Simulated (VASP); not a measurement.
# Cs2PdCl4 (P4/mmm) in VASP: further runs

The runs below take Cs2PdCl4 through single point, with r2SCAN.

Everything below comes from runs of VASP 6.6.1. Logs are shortened: lines on timing, memory, paths and dates and some standing lists are left out, and cuts for length are marked.

## 1. The cell of the first run

The structure is tetragonal, space group P4/mmm (No. 123). Conventional cell: a = 7.457 Å, b = 7.457 Å, c = 4.646 Å, α = 90.00°, β = 90.00°, γ = 90.00°. Cs (site symmetry mmm) has 8 Cl at 3.53 Å and 4 Pd at 4.39 Å and 2 Cs at 4.65 Å within 4.7 Å. Pd (site symmetry 4/mmm) has 4 Cl at 2.32 Å within 3.1 Å. Within 3.1 Å of Cl (site symmetry m2m) lie 1 Pd at 2.32 Å.

## 2. Single point, r2SCAN

File POSCAR:

```
Cs2PdCl4
1.0
    7.4565184600      0.0000000000      0.0000000000
    0.0000000000      7.4565184600      0.0000000000
    0.0000000000      0.0000000000      4.6463285800
Cs Pd Cl
2 1 4
Direct
    0.0000000000      0.5000000000      0.5000000000
    0.5000000000      0.0000000000      0.5000000000
    0.0000000000      0.0000000000      0.0000000000
    0.2203449000      0.2203449000      0.0000000000
    0.7796551000      0.2203449000      0.0000000000
    0.7796551000      0.7796551000      0.0000000000
    0.2203449000      0.7796551000      0.0000000000
```

File INCAR.step1:

```
SYSTEM = Cs2PdCl4
PREC     = Accurate       ! precision mode
ENCUT    = 520            ! plane-wave cutoff, eV
ISMEAR   = -1             ! smearing method
SIGMA    = 0.02           ! smearing width, eV
LREAL    = .False.        ! projectors in reciprocal space
LASPH    = .True.         ! aspherical terms in the spheres
NELM     = 60             ! most SCF steps
NBANDS   = 37             ! bands
GGA      = PE             ! functional
ALGO     = Normal         ! electronic algorithm
EDIFF    = 1E-4           ! SCF threshold, eV
LWAVE    = .True.         ! write WAVECAR
LCHARG   = .False.        ! write CHGCAR
```

File INCAR.step2:

```
SYSTEM = Cs2PdCl4
PREC     = Accurate       ! precision mode
ENCUT    = 520            ! plane-wave cutoff, eV
EDIFF    = 1E-6           ! SCF threshold, eV
ISMEAR   = -1             ! smearing method
SIGMA    = 0.02           ! smearing width, eV
LREAL    = .False.        ! projectors in reciprocal space
LASPH    = .True.         ! aspherical terms in the spheres
NELM     = 60             ! most SCF steps
ALGO     = Normal         ! electronic algorithm
ISIF     = 2              ! what is computed and relaxed
LWAVE    = .False.        ! write WAVECAR
LCHARG   = .True.         ! write CHGCAR
METAGGA  = R2SCAN         ! meta-GGA
LMIXTAU  = .True.       
LELF     = .True.         ! ELF
LVHAR    = .True.       
NBANDS   = 37             ! bands
ISTART   = 1
```

File KPOINTS:

```
regular mesh
0
Gamma
  4 4 6
  0 0 0
```

Potentials or basis: VASP PAW PBE potentials, release 64 (Cs_sv, Pd, Cl).

On the command line:

```sh
$ cat potpaw_PBE.64/Cs_sv/POTCAR potpaw_PBE.64/Pd/POTCAR potpaw_PBE.64/Cl/POTCAR > POTCAR
$ cp INCAR.step1 INCAR
$ mpirun -np 1 vasp_std > vasp.out
$ cp INCAR.step2 INCAR
$ mpirun -np 1 vasp_std > vasp.out
```

OUTCAR:

```text
SYSTEM = Cs2PdCl4
   PREC = Accurate
   ENCUT = 520
   EDIFF = 1E-6
   ISMEAR = -1
   LREAL = .False.
   LASPH = .True.
   NELM = 60
   ISIF = 2
   METAGGA = R2SCAN
   ISTART = 1

 ion  position               nearest neighbor table
   1  0.000  0.500  0.500-
   2  0.500  0.000  0.500-
   3  0.000  0.000  0.000-   4 2.32   5 2.32   6 2.32   7 2.32
   4  0.220  0.220  0.000-   3 2.32
   5  0.780  0.220  0.000-   3 2.32
   6  0.780  0.780  0.000-   3 2.32
   7  0.220  0.780  0.000-   3 2.32

  LATTYP: Found a simple tetragonal cell.
 ALAT       =     7.4565184600
 C/A-ratio  =     0.6231230574

  Lattice vectors:

 A1 = (   7.4565184600,   0.0000000000,   0.0000000000)
 A2 = (   0.0000000000,   7.4565184600,   0.0000000000)
 A3 = (   0.0000000000,   0.0000000000,   4.6463285800)

Analysis of symmetry for initial positions (statically):
=====================================================================
 Subroutine PRICEL returns:
 Original cell was already a primitive cell.

 Routine SETGRP: Setting up the symmetry group for a
 simple tetragonal supercell.

 Subroutine GETGRP returns: Found 16 space group operations
 (whereof 16 operations were pure point group operations)
 out of a pool of 16 trial point group operations.

The static configuration has the point symmetry D_4h.

Analysis of symmetry for dynamics (positions and initial velocities):
=====================================================================
 Subroutine PRICEL returns:
 Original cell was already a primitive cell.

 Routine SETGRP: Setting up the symmetry group for a
 simple tetragonal supercell.

 Subroutine GETGRP returns: Found 16 space group operations
 (whereof 16 operations were pure point group operations)
 out of a pool of 16 trial point group operations.

The dynamic configuration has the point symmetry D_4h.

 Subroutine INISYM returns: Found 16 space group operations
 (whereof 16 operations are pure point group operations),
 and found     1 'primitive' translations

----------------------------------------------------------------------------------------

                                     Primitive cell

  volume of cell :     258.3343

  direct lattice vectors                    reciprocal lattice vectors
     7.456518460  0.000000000  0.000000000     0.134110846  0.000000000  0.000000000
     0.000000000  7.456518460  0.000000000     0.000000000  0.134110846  0.000000000
     0.000000000  0.000000000  4.646328580     0.000000000  0.000000000  0.215223694

  length of vectors
     7.456518460  7.456518460  4.646328580     0.134110846  0.134110846  0.215223694

  position of ions in fractional coordinates (direct lattice)
     0.000000000  0.500000000  0.500000000
     0.500000000  0.000000000  0.500000000
     0.000000000  0.000000000  0.000000000
     0.220344900  0.220344900  0.000000000
     0.779655100  0.220344900  0.000000000
     0.779655100  0.779655100  0.000000000
     0.220344900  0.779655100  0.000000000

  ion indices of the primitive-cell ions
   primitive index   ion index
                 1           1
                 2           2
                 3           3
                 4           4
                 5           5
                 6           6
                 7           7

----------------------------------------------------------------------------------------

 KPOINTS: regular mesh

Automatic generation of k-mesh.
 Grid dimensions read from file:
 generate k-points for:    4    4    6

 Generating k-lattice:

  Cartesian coordinates                     Fractional coordinates (reciprocal lattice)
     0.033527712  0.000000000  0.000000000     0.250000000  0.000000000  0.000000000
     0.000000000  0.033527712  0.000000000     0.000000000  0.250000000  0.000000000
     0.000000000  0.000000000  0.035870616     0.000000000  0.000000000  0.166666667

  Length of vectors
     0.033527712  0.033527712  0.035870616

  Shift w.r.t. Gamma in fractional coordinates (k-lattice)
     0.000000000  0.000000000  0.000000000

 Subroutine IBZKPT returns following result:
 ===========================================

 Found     24 irreducible k-points:

 Following reciprocal coordinates:
            Coordinates               Weight
  0.000000  0.000000  0.000000      1.000000
  0.250000  0.000000  0.000000      4.000000
  0.500000  0.000000  0.000000      2.000000
  0.250000  0.250000  0.000000      4.000000
  0.500000  0.250000  0.000000      4.000000
  0.500000  0.500000  0.000000      1.000000
[... 16 lines left out ...]
  0.500000  0.250000  0.500000      4.000000
  0.500000  0.500000  0.500000      1.000000
   k-points           NKPTS =     24   k-points in BZ     NKDIM =     24   number of bands    NBANDS=     37
   number of dos      NEDOS =    301   number of ions     NIONS =      7
   total plane-waves  NPLWV = 112896
   dimension x,y,z NGX =    56 NGY =   56 NGZ =   36
   dimension x,y,z NGXF=   112 NGYF=  112 NGZF=   72
   ions per type =               2   1   4
   NGX,Y,Z   is equivalent  to a cutoff of  12.49, 12.49, 12.88 a.u.
   NGXF,Y,Z  is equivalent  to a cutoff of  24.97, 24.97, 25.76 a.u.
 SYSTEM =  Cs2PdCl4
   PREC   = accura    normal or accurate (medium, high low for compatibility)
   ISTART =      1    job   : 0-new  1-cont  2-samecut
   ICHARG =      0    charge: 1-file 2-atom 10-const
   ISPIN  =      1    spin polarized calculation?
   LNONCOLLINEAR =      F non collinear calculations
   LSORBIT =      F    spin-orbit coupling
   LASPH  =      T    aspherical Exc in radial PAW
   ENCUT  =  520.0 eV  38.22 Ry    6.18 a.u.  13.86 13.86  8.64*2*pi/ulx,y,z
   NELM   =     60;   NELMIN=  2; NELMDL=  0     # of ELM steps
   EDIFF  = 0.1E-05   stopping-criterion for ELM
   LREAL  =      F    real-space projection
   EDIFFG = 0.1E-04   stopping-criterion for IOM
   NSW    =      0    number of steps for IOM
   IBRION =     -1    ionic relax: 0-MD 1-quasi-New 2-CG
   NFREE  =      0    steps in history (QN), initial steepest desc. (CG)
   ISIF   =      2    stress and relaxation
   ISYM   =      2    0-nonsym 1-usesym 2-fastsym
   POTIM  = 0.5000    time-step for ionic-motion
   TEBEG  =    0.0;   TEEND  =   0.0 temperature during run
   PSTRESS=    0.0 pullay stress
   NELECT =      56.0000    total number of electrons
   NUPDOWN=      -1.0000    fix difference up-down
   EMIN   =  10.00;   EMAX   =-10.00  energy-range for DOS
   EFERMI =   0.00;   METHOD = LEGACY
   ISMEAR =    -1;   SIGMA  =   0.02  broadening in eV -4-tet -1-fermi 0-gaus
   EFERMI_NEDOS =   21; number of points for ismear=-14 and -15
   IALGO  =     38    algorithm
   IMIX   =      4    mixing-type and parameters
     AMIX     =   0.40;   BMIX     =  1.00
     AMIX_MAG =   1.60;   BMIX_MAG =  1.00
  volume/ion in A,a.u.               =      36.90       249.05
  Fermi-wavevector in a.u.,A,eV,Ry     =   0.983430  1.858413 13.158666  0.967135
  Thomas-Fermi vector in A             =   2.114587
   LORBIT       =      0    0 simple, 1 ext, 2 COOP (PROOUT), +10 PAW based schemes
   METAGGA = R2SCAN    functional components
   LHFCALC =     F    Hartree Fock is set to
   AEXX    =    0.0000 exact exchange contribution
   IVDW    =     0    specifies the selected vdW correction
   LEPSILON=     F    determine dielectric tensor
   LRPA    =     F    only Hartree local field effects (RPA)
 non-spin polarized calculation
  energy-cutoff  :      520.00
  volume of cell :      258.33
 maximum number of plane-waves:      6988
 NGX is ok and might be reduce to    56
   NGX = 27   NGY = 27   NGZ = 17

 number of electron      56.0000005 magnetization

 Free energy of the ion-electron system (eV)
  ---------------------------------------------------
  ext. energy  EPLUGINS =         0.00000000
  ---------------------------------------------------
  free energy    TOTEN  =      -108.63904919 eV

  energy without entropy =     -108.63904919  energy(sigma->0) =     -108.63904919

 E-fermi :  -0.1855     XC(G=0):  -7.7562

 val. band max:       -0.6291529613   @ k =   0.5000   0.5000   0.0000
 cond. band min:       1.3413885683   @ k =   0.5000   0.5000   0.0000
 fundamental gap:      1.9705415297
 Fermi energy:        -0.1854606508

 k-point     1 :       0.0000    0.0000    0.0000
  band No.  band energies     occupation
      1     -20.8355      2.00000
      2     -20.8171      2.00000
      3     -15.3201      2.00000
      4     -14.9509      2.00000
      5     -14.9509      2.00000
      6     -14.8554      2.00000
[... 29 lines left out ...]
     36       7.5284      0.00000
     37       7.5300      0.00000

 k-point     2 :       0.2500    0.0000    0.0000
  band No.  band energies     occupation
      1     -20.8328      2.00000
      2     -20.8197      2.00000
      3     -15.3232      2.00000
      4     -14.9486      2.00000
      5     -14.9392      2.00000
      6     -14.8676      2.00000
[... 29 lines left out ...]
     36       7.2812      0.00000
     37       7.5106      0.00000

 k-point     3 :       0.5000    0.0000    0.0000
  band No.  band energies     occupation
      1     -20.8263      2.00000
      2     -20.8260      2.00000
      3     -15.3262      2.00000
      4     -14.9463      2.00000
      5     -14.9206      2.00000
      6     -14.8867      2.00000
[... 29 lines left out ...]
     36       6.9093      0.00000
     37       7.0289      0.00000
[... 761 lines left out ...]
 k-point    23 :       0.5000    0.2500    0.5000
  band No.  band energies     occupation
      1     -20.8005      2.00000
      2     -20.8005      2.00000
      3     -15.3122      2.00000
      4     -14.9472      2.00000
      5     -14.9099      2.00000
      6     -14.8730      2.00000
[... 29 lines left out ...]
     36       7.6677      0.00000
     37       7.7032      0.00000

 k-point    24 :       0.5000    0.5000    0.5000
  band No.  band energies     occupation
      1     -20.8005      2.00000
      2     -20.8005      2.00000
      3     -15.2935      2.00000
      4     -14.9323      2.00000
      5     -14.9323      2.00000
      6     -14.8883      2.00000
[... 29 lines left out ...]
     36       7.4973      0.00000
     37       7.4973      0.00000

------------------------ aborting loop because EDIFF is reached ----------------------------------------

  FORCE on cell =-STRESS in cart. coord.  units (eV):
  Direction    XX          YY          ZZ          XY          YZ          ZX
  --------------------------------------------------------------------------------------
  -------------------------------------------------------------------------------------
  Total        0.2168950      0.2168950      0.3666191      0.0000000      0.0000000      0.0000000
  in kB        1.3451728      1.3451728      2.2737547      0.0000000      0.0000000      0.0000000
  external PRESSURE =       1.6547001 kB  Pullay stress =       0.0000000 kB

 VOLUME and BASIS-vectors are now :
 -----------------------------------------------------------------------------
  energy-cutoff  :      520.00
  volume of cell :      258.33
      direct lattice vectors                 reciprocal lattice vectors
     7.456518460  0.000000000  0.000000000     0.134110846  0.000000000  0.000000000
     0.000000000  7.456518460  0.000000000     0.000000000  0.134110846  0.000000000
     0.000000000  0.000000000  4.646328580     0.000000000  0.000000000  0.215223694

 POSITION                                       TOTAL-FORCE (eV/Angst)
 -----------------------------------------------------------------------------------
      0.00000      3.72826      2.32316         0.000000      0.000000      0.000000
      3.72826      0.00000      2.32316         0.000000      0.000000      0.000000
      0.00000      0.00000      0.00000         0.000000      0.000000      0.000000
      1.64301      1.64301      0.00000        -0.021982     -0.021982      0.000000
      5.81351      1.64301      0.00000         0.021982     -0.021982     -0.000000
      5.81351      5.81351      0.00000         0.021982      0.021982     -0.000000
      1.64301      5.81351      0.00000        -0.021982      0.021982      0.000000
 -----------------------------------------------------------------------------------
    total drift:                               -0.000000     -0.000000      0.000000

  FREE ENERGIE OF THE ION-ELECTRON SYSTEM (eV)
  ---------------------------------------------------
  free  energy   TOTEN  =      -108.6390491898 eV

  energy  without entropy=     -108.6390491898  energy(sigma->0) =     -108.63904919
```

It took 6.2 min on 1 thread of Intel Xeon 6975P-C (Granite Rapids), shared host; peak memory 0.5 GiB.

What came out:

```
Free energy            : -108.6390 eV
Pressure               : 0.2 GPa
Largest force          : 0.031 eV/Å
Band gap on the k mesh : 1.97 eV
```

Forces in eV/Å, atoms in the order of the input:
```
Cs   0.000  0.000  0.000
Cs   0.000  0.000  0.000
Pd   0.000  0.000  0.000
Cl  -0.022 -0.022  0.000
Cl   0.022 -0.022  0.000
Cl   0.022  0.022  0.000
Cl  -0.022  0.022  0.000
```

Stress tensor (GPa, compression positive):
```
0.13 0.00 0.00
0.00 0.13 0.00
0.00 0.00 0.23
```

Caveat: the PAW data sets were made with another functional, which shifts forces and pressure a little; spin-orbit coupling is left out, which moves the levels of the heavy elements.

## 3. Single point, r2SCAN

This run uses another cell than the first one, of 37.66 Å³/atom.

File POSCAR:

```
Cs2PdCl4
1.0
    7.5069018745      0.0000000000      0.0000000000
    0.0000000000      7.5069018745      0.0000000000
    0.0000000000      0.0000000000      4.6777236439
Cs Pd Cl
2 1 4
Direct
    0.0000000000      0.5000000000      0.5000000000
    0.5000000000      0.0000000000      0.5000000000
    0.0000000000      0.0000000000      0.0000000000
    0.2189912959      0.2189912959      0.0000000000
    0.7810087041      0.2189912959      0.0000000000
    0.7810087041      0.7810087041      0.0000000000
    0.2189912959      0.7810087041      0.0000000000
```

File INCAR.step1:

```
SYSTEM = Cs2PdCl4
PREC = Accurate ; ENCUT = 520
ISMEAR = -1 ; SIGMA = 0.02
LREAL = .FALSE. ; LASPH = .TRUE.
NELM = 80 ; NBANDS = 37
GGA = PE ; ALGO = Normal
EDIFF = 1E-4 ; LWAVE = .TRUE.
LCHARG = .FALSE.
```

File INCAR.step2:

```
SYSTEM = Cs2PdCl4
PREC = Accurate ; ENCUT = 520
EDIFF = 1E-6 ; ISMEAR = -1
SIGMA = 0.02 ; LREAL = .FALSE.
LASPH = .TRUE. ; NELM = 80
ALGO = Normal ; ISIF = 2
LWAVE = .FALSE. ; LCHARG = .TRUE.
METAGGA = R2SCAN ; LMIXTAU = .TRUE.
LELF = .TRUE. ; LVHAR = .TRUE.
NBANDS = 37 ; ISTART = 1
```

File KPOINTS:

```
Automatic mesh
0
G
  4 4 6
  0 0 0
```

Potentials or basis: VASP PAW PBE potentials, release 64 (Cs_sv, Pd, Cl).

On the command line:

```sh
$ cat potpaw_PBE.64/Cs_sv/POTCAR potpaw_PBE.64/Pd/POTCAR potpaw_PBE.64/Cl/POTCAR > POTCAR
$ cp INCAR.step1 INCAR
$ mpirun -np 1 vasp_std > vasp.out
$ cp INCAR.step2 INCAR
$ mpirun -np 1 vasp_std > vasp.out
```

Run time: 7.6 min. Hardware: 1 thread of Intel Xeon 6975P-C (Granite Rapids), shared host; peak memory 0.5 GiB.

It converged, with:

- Free energy: -108.6438 eV
- Pressure: -0.1 GPa
- Largest force: 0.034 eV/Å
- Band gap on the k mesh: 1.98 eV

Forces on the atoms (eV/Å):
```
Cs   0.000  0.000  0.000
Cs   0.000  0.000  0.000
Pd   0.000  0.000  0.000
Cl  -0.024 -0.024  0.000
Cl   0.024 -0.024  0.000
Cl   0.024  0.024  0.000
Cl  -0.024  0.024  0.000
```

Levels at points of the mesh, in eV from the valence-band top:
```tsv
k point	band 26	band 27	band 28	band 29	band 30	band 31
(0.00, 0.00, 0.00)	-0.51	-0.07	-0.07	2.41	4.54	5.88
(0.50, 0.00, 0.00)	-0.38	-0.04	-0.03	2.24	5.63	5.65
(0.50, 0.50, 0.00)	-0.18	0.00	0.00	1.98	6.07	6.07
(0.00, 0.00, 0.50)	-0.11	-0.05	-0.05	2.43	4.89	6.33
(0.50, 0.00, 0.50)	-0.12	-0.11	-0.08	2.25	5.39	6.40
(0.50, 0.50, 0.50)	-0.17	-0.17	-0.07	2.00	5.78	7.33
```

Caveat: the PAW data sets were made with another functional, which shifts forces and pressure a little; spin-orbit coupling is left out, which moves the levels of the heavy elements. A k mesh can miss the band edges.
